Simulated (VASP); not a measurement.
# TaTi (Cmmm) in VASP: further runs, part 2 of 2

VASP 6.6.1.

### 4 Single point, PBEsol, collinear spin, zero start

The input, INCAR:

```
SYSTEM = TaTi
  PREC = Accurate
  ENCUT = 520
  EDIFF = 1E-7
  ISMEAR = -1
  SIGMA = 0.05
  LREAL = .False.
  LASPH = .True.
  NELM = 150
  ALGO = Normal
  ISIF = 2
  LWAVE = .False.
  LCHARG = .False.
  ISPIN = 2
  MAGMOM = 0 0
  LORBIT = 11
  NUPDOWN = 0.0
  LMAXMIX = 4
  GGA = PS
  NBANDS = 22
```

The input, KPOINTS:

```
regular mesh
0
Gamma
  12 12 7
  0 0 0
```

The input, POSCAR:

```
TaTi
1.0
    1.6328756750     -2.2974926500      0.0000000000
    1.6328756750      2.2974926500      0.0000000000
    0.0000000000      0.0000000000      4.6841286900
Ti Ta
1 1
Direct
    0.5000000000      0.5000000000      0.5000000000
    0.0000000000      0.0000000000      0.0000000000
```

On the command line:

```
$ cat potpaw_PBE.64/Ti_sv/POTCAR potpaw_PBE.64/Ta_pv/POTCAR > POTCAR
$ mpirun -np 1 vasp_std > vasp.out
```

Wall time 2.2 min (1 thread of Intel Xeon 6975P-C, shared host); peak memory 0.33 GiB.

Results (log left out):

```yaml
Free_energy: -20.7749 eV
Pressure: -4.6 GPa
Net_moment: 0.00 μB per cell
Valence_electrons_inside_the_program's_atomic_spheres: Ti 10.28; Ta 8.93
```

Stress tensor (GPa, compression positive):
```
-4.78  0.00  0.00
 0.00 -4.05  0.00
 0.00  0.00 -5.06
```

Caveat: the PAW data sets were made with another functional, which shifts forces and pressure a little; the total moment is fixed, so each spin has its own Fermi level. The run has no spin-orbit coupling, so splittings on Ta are missing.

### 5 Single point, PBEsol, collinear spin, typed start

The input, INCAR:

```
SYSTEM = TaTi
ALGO = Normal
EDIFF = 1E-6
ENCUT = 520
GGA = PS
ISIF = 2
ISMEAR = -1
ISPIN = 2
LASPH = .TRUE.
LCHARG = .TRUE.
LELF = .TRUE.
LMAXMIX = 4
LORBIT = 11
LREAL = .FALSE.
LVHAR = .TRUE.
LWAVE = .FALSE.
MAGMOM = 0.05 0.05
NBANDS = 22
NELM = 150
NUPDOWN = 0.1
PREC = Accurate
SIGMA = 0.05
```

The input, KPOINTS:

```
k-points
0
G
  12 12 7
  0 0 0
```

POSCAR is that of step 4.

Potentials or basis: VASP PAW PBE potentials, release 64 (Ti_sv, Ta_pv).

On the command line:

```
$ cat potpaw_PBE.64/Ti_sv/POTCAR potpaw_PBE.64/Ta_pv/POTCAR > POTCAR
$ mpirun -np 1 vasp_std > vasp.out
```

OUTCAR:

```text
SYSTEM = TaTi
   EDIFF = 1E-6
   ENCUT = 520
   GGA = PS
   ISIF = 2
   ISMEAR = -1
   ISPIN = 2
   LASPH = .TRUE.
   LORBIT = 11
   LREAL = .FALSE.
   NELM = 150
   NUPDOWN = 0.1
   PREC = Accurate

 ion  position               nearest neighbor table
   1  0.500  0.500  0.500-   2 2.86   2 2.86   2 2.86   2 2.86
   2  0.000  0.000  0.000-   1 2.86   1 2.86   1 2.86   1 2.86

  LATTYP: Found a base centered orthorhombic cell.
 ALAT       =     3.2657513500
 B/A-ratio  =     1.4070223993
 C/A-ratio  =     1.4343188406

  Lattice vectors:

 A1 = (   1.6328756750,  -2.2974926500,   0.0000000000)
 A2 = (   1.6328756750,   2.2974926500,   0.0000000000)
 A3 = (   0.0000000000,   0.0000000000,   4.6841286900)

Analysis of symmetry for initial positions (statically):
=====================================================================
 Subroutine PRICEL returns:
 Original cell was already a primitive cell.

 Routine SETGRP: Setting up the symmetry group for a
 base centered orthorhombic supercell.

 Subroutine GETGRP returns: Found  8 space group operations
 (whereof  8 operations were pure point group operations)
[... 1390 lines left out ...]
     22      21.0851      0.00000

 [... further k-points ...]

------------------------ aborting loop because EDIFF is reached ----------------------------------------

  FORCE on cell =-STRESS in cart. coord.  units (eV):
  Direction    XX          YY          ZZ          XY          YZ          ZX
  --------------------------------------------------------------------------------------
  -------------------------------------------------------------------------------------
  Total       -1.0384376     -0.8820186     -1.1078195      0.0000000      0.0000000      0.0000000
  in kB      -47.3396390    -40.2089064    -50.5025735      0.0000000      0.0000000      0.0000000
  external PRESSURE =     -46.0170396 kB  Pullay stress =       0.0000000 kB

 VOLUME and BASIS-vectors are now :
 -----------------------------------------------------------------------------
  energy-cutoff  :      520.00
  volume of cell :       35.15
      direct lattice vectors                 reciprocal lattice vectors
     1.632875675 -2.297492650  0.000000000     0.306208248 -0.217628553  0.000000000
     1.632875675  2.297492650  0.000000000     0.306208248  0.217628553  0.000000000
     0.000000000  0.000000000  4.684128690     0.000000000  0.000000000  0.213486876

 POSITION                                       TOTAL-FORCE (eV/Angst)
 -----------------------------------------------------------------------------------
      1.63288      0.00000      2.34206        -0.000000     -0.000000      0.000000
      0.00000      0.00000      0.00000         0.000000      0.000000      0.000000
 -----------------------------------------------------------------------------------
    total drift:                                0.000000      0.000000     -0.000000

  FREE ENERGIE OF THE ION-ELECTRON SYSTEM (eV)
  ---------------------------------------------------
  free  energy   TOTEN  =       -20.7744407176 eV

  energy  without entropy=      -20.7451981600  energy(sigma->0) =      -20.75981944

 total charge

# of ion       s       p       d       tot
------------------------------------------
    1        2.238   6.138   1.909  10.284
    2        0.381   6.140   2.413   8.934
--------------------------------------------------
tot          2.619  12.278   4.321  19.218

 magnetization (x)

# of ion       s       p       d       tot
------------------------------------------
    1        0.001   0.004   0.049   0.054
    2       -0.000   0.003   0.011   0.014
--------------------------------------------------
tot          0.001   0.007   0.060   0.068
```

OSZICAR:

```text
N       E                     dE             d eps       ncg     rms          rms(c)
DAV:   1     0.227718941254E+03    0.22772E+03   -0.11615E+04 15144   0.117E+03
DAV:   2    -0.624440098101E+01   -0.23396E+03   -0.22672E+03 15876   0.361E+02
DAV:   3    -0.223560353068E+02   -0.16112E+02   -0.15817E+02 26268   0.813E+01
DAV:   4    -0.228800216779E+02   -0.52399E+00   -0.52206E+00 17332   0.119E+01
DAV:   5    -0.228915155812E+02   -0.11494E-01   -0.11491E-01 18674   0.160E+00    0.166E+01
DAV:   6    -0.232410093294E+02   -0.34949E+00   -0.33793E+01 18034   0.285E+01    0.118E+01
DAV:   7    -0.210891130263E+02    0.21519E+01   -0.28904E+01 18374   0.204E+01    0.671E+00
DAV:   8    -0.207771655080E+02    0.31195E+00   -0.19250E+00 18198   0.870E+00    0.126E+00
DAV:   9    -0.207733867275E+02    0.37788E-02   -0.12984E-01 17854   0.272E+00    0.395E-01
DAV:  10    -0.207741210910E+02   -0.73436E-03   -0.62486E-03 17886   0.575E-01    0.172E-01
DAV:  11    -0.207744921701E+02   -0.37108E-03   -0.12461E-03 18558   0.246E-01    0.113E-01
DAV:  12    -0.207744482068E+02    0.43963E-04   -0.34393E-04 18142   0.106E-01    0.459E-02
DAV:  13    -0.207744431124E+02    0.50945E-05   -0.32360E-05 17576   0.386E-02    0.169E-02
DAV:  14    -0.207744408516E+02    0.22608E-05   -0.80618E-06 17162   0.189E-02    0.623E-03
DAV:  15    -0.207744407176E+02    0.13403E-06   -0.37141E-07 11186   0.509E-03
   1 F= -.20774441E+02 E0= -.20759819E+02  d E =-.292426E-01  mag=     0.1000
```

stdout:

```text
POSCAR found type information on POSCAR TiTa
 POSCAR found :  2 types and       2 ions
 scaLAPACK will be used
 -----------------------------------------------------------------------------
|                                                                             |
|                                                                             |
|     You enforced a specific xc type in the INCAR file but a different       |
|     I HOPE YOU KNOW WHAT YOU ARE DOING!                                     |
|                                                                             |
 -----------------------------------------------------------------------------

 LDA part: xc-table for (Slater+PW92), standard interpolation
 POSCAR, INCAR and KPOINTS ok, starting setup
 FFT: planning ... GRIDC
 FFT: planning ... GRID_SOFT
 FFT: planning ... GRID
 WAVECAR not read
 entering main loop
```

Run time: 2.2 min. Hardware: 1 thread of Intel Xeon 6975P-C, shared host; peak memory 0.33 GiB.

What came out:

```yaml
Free_energy: -20.7744 eV
Pressure: -4.6 GPa
Net_moment: 0.10 μB per cell
Site_moments: Ti +0.05; Ta +0.01 μB
Valence_electrons_inside_the_program's_atomic_spheres: Ti 10.28; Ta 8.93
```

Caveat: the PAW data sets were made with another functional, which shifts forces and pressure a little; the total moment is fixed, so each spin has its own Fermi level. The run has no spin-orbit coupling, so splittings on Ta are missing.

### 6 Overview

```tsv
spin	fixed moment (μB)	pressure (GPa)	moment (μB)
off	-	-4.6	-
collinear, zero start	0.0	-4.6	0.00
collinear, typed start	0.1	-4.6	0.10
```

Alike in all rows: task single point; level PBEsol; potentials or basis VASP PAW PBE potentials, release 64 (Ti_sv, Ta_pv); cell as given; k mesh 12 × 12 × 7; cutoff (eV) 520; smearing fermi-dirac 0.05 eV.

Caveats: the PAW data sets were made with another functional, which shifts forces and pressure a little; the total moment is fixed, so each spin has its own Fermi level (some runs).

Absolute energies hang on the potentials; compare differences alone.
